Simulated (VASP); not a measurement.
# GaAg3 (R-3m) in VASP: a series of runs

GaAg3 is run at these levels: r2SCAN; tasks: single point.

All numbers are computed with VASP 6.6.1; they aren't measurements. Logs are shortened: lines on timing, memory, paths and dates and some standing lists are left out, and cuts for length are marked.

### Step 1. The cell of the first run

The structure is trigonal, space group R-3m (No. 166). The conventional cell has a = 5.830 Å, b = 5.830 Å, c = 6.928 Å, α = 90.00°, β = 90.00°, γ = 120.00°. Within 3.8 Å of Ga (site symmetry -3m) lie 12 Ag at 2.86 to 2.91 Å. Within 3.8 Å of Ag (site symmetry 2/m) lie 4 Ga at 2.86 to 2.91 Å and 8 Ag at 2.86 to 2.91 Å.

### Step 2. Single point, r2SCAN

Input file POSCAR:

```
GaAg3
1.0
    4.0812950000     -0.0408129500     -0.0408129500
   -0.0408129500      4.0812950000     -0.0408129500
   -0.0408129500     -0.0408129500      4.0812950000
Ga Ag
1 3
Direct
    0.0000000000      0.0000000000      0.0000000000
    0.5000000000      0.0000000000      0.5000000000
    0.0000000000      0.5000000000      0.5000000000
    0.5000000000      0.5000000000      0.0000000000
```

Input file INCAR.step1:

```
SYSTEM = GaAg3
ALGO     = Normal         ! electronic algorithm
EDIFF    = 1E-4           ! SCF threshold, eV
ENCUT    = 520            ! plane-wave cutoff, eV
GGA      = PE             ! functional
ISMEAR   = 1              ! smearing method
LASPH    = .True.         ! aspherical terms in the spheres
LCHARG   = .False.        ! write CHGCAR
LREAL    = .False.        ! projectors in reciprocal space
LWAVE    = .True.         ! write WAVECAR
NBANDS   = 31             ! bands
NELM     = 60             ! most SCF steps
PREC     = Accurate       ! precision mode
SIGMA    = 0.01           ! smearing width, eV
```

Input file INCAR.step2:

```
SYSTEM = GaAg3
ALGO     = Normal         ! electronic algorithm
EDIFF    = 1E-6           ! SCF threshold, eV
ENCUT    = 520            ! plane-wave cutoff, eV
ISIF     = 2              ! what is computed and relaxed
ISMEAR   = 1              ! smearing method
ISTART   = 1            
LASPH    = .True.         ! aspherical terms in the spheres
LCHARG   = .True.         ! write CHGCAR
LELF     = .True.         ! ELF
LMIXTAU  = .True.       
LREAL    = .False.        ! projectors in reciprocal space
LVHAR    = .True.       
LWAVE    = .False.        ! write WAVECAR
METAGGA  = R2SCAN         ! meta-GGA
NBANDS   = 31             ! bands
NELM     = 60             ! most SCF steps
PREC     = Accurate       ! precision mode
SIGMA    = 0.01           ! smearing width, eV
```

Input file KPOINTS:

```
k-points
0
Gamma
  9 9 9
  0 0 0
```

Potentials or basis: VASP PAW PBE potentials, release 64 (Ga_d, Ag).

Launch:

```sh
$ cat potpaw_PBE.64/Ga_d/POTCAR potpaw_PBE.64/Ag/POTCAR > POTCAR
$ cp INCAR.step1 INCAR
$ mpirun -np 1 vasp_std > vasp.out
$ cp INCAR.step2 INCAR
$ mpirun -np 1 vasp_std > vasp.out
```

OUTCAR:

```text
SYSTEM = GaAg3
   EDIFF = 1E-6
   ENCUT = 520
   ISIF = 2
   ISMEAR = 1
   ISTART = 1
   LASPH = .True.
   LREAL = .False.
   METAGGA = R2SCAN
   NELM = 60
   PREC = Accurate

 ion  position               nearest neighbor table
   1  0.000  0.000  0.000-   2 2.86   3 2.86   4 2.86   3 2.86   2 2.86   4 2.86   4 2.91   2 2.91
                             2 2.91   4 2.91   3 2.91   3 2.91
   2  0.500  0.000  0.500-   1 2.86   3 2.86   4 2.86   4 2.86   1 2.86   3 2.86   4 2.91   1 2.91
                             1 2.91   3 2.91   4 2.91   3 2.91
   3  0.000  0.500  0.500-   1 2.86   2 2.86   4 2.86   1 2.86   4 2.86   2 2.86   2 2.91   1 2.91
                             2 2.91   4 2.91   4 2.91   1 2.91
   4  0.500  0.500  0.000-   1 2.86   2 2.86   3 2.86   2 2.86   3 2.86   1 2.86   2 2.91   2 2.91
                             1 2.91   3 2.91   3 2.91   1 2.91

  LATTYP: Found a trigonal (rhomboedric) cell.
 ALAT       =     4.0817031091
 COS(alpha) =    -0.0198960208

  Lattice vectors:

 A1 = (   4.0812950000,  -0.0408129500,  -0.0408129500)
 A2 = (  -0.0408129500,   4.0812950000,  -0.0408129500)
 A3 = (  -0.0408129500,  -0.0408129500,   4.0812950000)

Analysis of symmetry for initial positions (statically):
=====================================================================
 Subroutine PRICEL returns:
 Original cell was already a primitive cell.

 Routine SETGRP: Setting up the symmetry group for a
 trigonal (rhombohedral) supercell.

 Subroutine GETGRP returns: Found 12 space group operations
 (whereof 12 operations were pure point group operations)
 out of a pool of 12 trial point group operations.

The static configuration has the point symmetry D_3d.

Analysis of symmetry for dynamics (positions and initial velocities):
=====================================================================
 Subroutine PRICEL returns:
 Original cell was already a primitive cell.

 Routine SETGRP: Setting up the symmetry group for a
 trigonal (rhombohedral) supercell.

 Subroutine GETGRP returns: Found 12 space group operations
 (whereof 12 operations were pure point group operations)
 out of a pool of 12 trial point group operations.

The dynamic configuration has the point symmetry D_3d.

 Subroutine INISYM returns: Found 12 space group operations
 (whereof 12 operations are pure point group operations),
 and found     1 'primitive' translations

----------------------------------------------------------------------------------------

[... 97 lines left out ...]
   LREAL  =      F    real-space projection
   EDIFFG = 0.1E-04   stopping-criterion for IOM
   NSW    =      0    number of steps for IOM
   IBRION =     -1    ionic relax: 0-MD 1-quasi-New 2-CG
   NFREE  =      0    steps in history (QN), initial steepest desc. (CG)
   ISIF   =      2    stress and relaxation
   ISYM   =      2    0-nonsym 1-usesym 2-fastsym
   POTIM  = 0.5000    time-step for ionic-motion
   TEBEG  =    0.0;   TEEND  =   0.0 temperature during run
   PSTRESS=    0.0 pullay stress
   NELECT =      46.0000    total number of electrons
   NUPDOWN=      -1.0000    fix difference up-down
   EMIN   =  10.00;   EMAX   =-10.00  energy-range for DOS
   EFERMI =   0.00;   METHOD = LEGACY
   ISMEAR =     1;   SIGMA  =   0.01  broadening in eV -4-tet -1-fermi 0-gaus
   EFERMI_NEDOS =   21; number of points for ismear=-14 and -15
   IALGO  =     38    algorithm
   IMIX   =      4    mixing-type and parameters
     AMIX     =   0.40;   BMIX     =  1.00
     AMIX_MAG =   1.60;   BMIX_MAG =  1.00
  volume/ion in A,a.u.               =      16.99       114.66
  Fermi-wavevector in a.u.,A,eV,Ry     =   1.437385  2.716264 28.110675  2.066076
  Thomas-Fermi vector in A             =   2.556469
   LORBIT       =      0    0 simple, 1 ext, 2 COOP (PROOUT), +10 PAW based schemes
   METAGGA = R2SCAN    functional components
   LHFCALC =     F    Hartree Fock is set to
   AEXX    =    0.0000 exact exchange contribution
   IVDW    =     0    specifies the selected vdW correction
   LEPSILON=     F    determine dielectric tensor
   LRPA    =     F    only Hartree local field effects (RPA)
 non-spin polarized calculation
 Methfessel and Paxton  Order N= 1 SIGMA  =   0.01
  energy-cutoff  :      520.00
  volume of cell :       67.96
 maximum number of plane-waves:      1853
   NGX = 15   NGY = 15   NGZ = 15

 number of electron      46.0000021 magnetization

 Free energy of the ion-electron system (eV)
  ---------------------------------------------------
  ext. energy  EPLUGINS =         0.00000000
  ---------------------------------------------------
  free energy    TOTEN  =       -75.38671345 eV

  energy without entropy =      -75.38667168  energy(sigma->0) =      -75.38669953

 E-fermi :   8.2512     XC(G=0): -13.0035

 val. band max:        8.2502155245   @ k =   0.4444   0.2222   0.1111
 cond. band min:       8.2752868961   @ k =  -0.2222  -0.4444   0.1111
 fundamental gap:      0.0250713716
 Fermi energy:         8.2512002353

 k-point     1 :       0.0000    0.0000    0.0000
  band No.  band energies     occupation
      1      -7.4420      2.00000
      2      -7.4420      2.00000
      3      -7.4335      2.00000
      4      -7.4335      2.00000
      5      -7.4293      2.00000
      6      -1.7260      2.00000
[... 805 lines left out ...]
     30      16.2066      0.00000
     31      17.4146      0.00000

 [... further k-points ...]

------------------------ aborting loop because EDIFF is reached ----------------------------------------

  FORCE on cell =-STRESS in cart. coord.  units (eV):
  Direction    XX          YY          ZZ          XY          YZ          ZX
  --------------------------------------------------------------------------------------
  -------------------------------------------------------------------------------------
  Total       -0.0705504     -0.0705504     -0.0705504      0.3115835      0.3115835      0.3115835
  in kB       -1.6632109     -1.6632109     -1.6632109      7.3455140      7.3455140      7.3455140
  external PRESSURE =      -1.6632109 kB  Pullay stress =       0.0000000 kB

 VOLUME and BASIS-vectors are now :
 -----------------------------------------------------------------------------
  energy-cutoff  :      520.00
  volume of cell :       67.96
      direct lattice vectors                 reciprocal lattice vectors
     4.081295000 -0.040812950 -0.040812950     0.245069778  0.002475452  0.002475452
    -0.040812950  4.081295000 -0.040812950     0.002475452  0.245069778  0.002475452
    -0.040812950 -0.040812950  4.081295000     0.002475452  0.002475452  0.245069778

 POSITION                                       TOTAL-FORCE (eV/Angst)
 -----------------------------------------------------------------------------------
      0.00000      0.00000      0.00000         0.000000      0.000000     -0.000000
      2.02024     -0.04081      2.02024         0.000000     -0.000000     -0.000000
     -0.04081      2.02024      2.02024        -0.000000      0.000000      0.000000
      2.02024      2.02024     -0.04081        -0.000000      0.000000     -0.000000
 -----------------------------------------------------------------------------------
    total drift:                                0.000000      0.000000     -0.000000

  FREE ENERGIE OF THE ION-ELECTRON SYSTEM (eV)
  ---------------------------------------------------
  free  energy   TOTEN  =       -75.3867134546 eV

  energy  without entropy=      -75.3866716779  energy(sigma->0) =      -75.38669953
```

OUTCAR.step1:

```text
SYSTEM = GaAg3
   EDIFF = 1E-4
   ENCUT = 520
   GGA = PE
   ISMEAR = 1
[... 1049 lines left out ...]
      0.00000      0.00000      0.00000         0.000000     -0.000000     -0.000000
      2.02024     -0.04081      2.02024        -0.000000     -0.000000      0.000000
     -0.04081      2.02024      2.02024         0.000000      0.000000     -0.000000
      2.02024      2.02024     -0.04081         0.000000     -0.000000     -0.000000
 -----------------------------------------------------------------------------------
    total drift:                                0.000000      0.000000     -0.000000

  FREE ENERGIE OF THE ION-ELECTRON SYSTEM (eV)
  ---------------------------------------------------
  free  energy   TOTEN  =       -11.0299538306 eV

  energy  without entropy=      -11.0299454616  energy(sigma->0) =      -11.02995104
```

OSZICAR.step1:

```text
N       E                     dE             d eps       ncg     rms          rms(c)
DAV:   1     0.357856653002E+03    0.35786E+03   -0.22853E+04  5865   0.211E+03
DAV:   2     0.141231372115E+02   -0.34373E+03   -0.32124E+03  5355   0.482E+02
DAV:   3    -0.116024653866E+02   -0.25726E+02   -0.25350E+02  5991   0.109E+02
DAV:   4    -0.121036758449E+02   -0.50121E+00   -0.50086E+00  5847   0.153E+01
DAV:   5    -0.121124892554E+02   -0.88134E-02   -0.88129E-02  6129   0.200E+00    0.972E+00
DAV:   6    -0.110775128778E+02    0.10350E+01   -0.34632E+00  5711   0.153E+01    0.667E+00
DAV:   7    -0.110455568873E+02    0.31956E-01   -0.77030E-02  6059   0.291E+00    0.374E+00
DAV:   8    -0.110303058200E+02    0.15251E-01   -0.83122E-03  7669   0.824E-01    0.149E-01
DAV:   9    -0.110299563151E+02    0.34950E-03   -0.18685E-03  6101   0.555E-01    0.385E-02
DAV:  10    -0.110299538306E+02    0.24845E-05   -0.11479E-04  3650   0.127E-01
   1 F= -.11029954E+02 E0= -.11029951E+02  d E =-.836903E-05
```

It took 4.8 min on 1 thread of Intel Xeon 6975P-C (Granite Rapids), shared host; peak memory 0.28 GiB.

Results:

```yaml
Free_energy: -75.3867 eV
Pressure: -0.2 GPa
Band_gap_on_the_k_mesh: zero (bands 23 and 24 overlap by 3.94 eV)
```

Caveat: the PAW data sets were made with another functional, which shifts forces and pressure a little.

(Part 1 of 2 ends here.)

The gap in the log of VASP goes by the Fermi energy; the results here count the filled bands.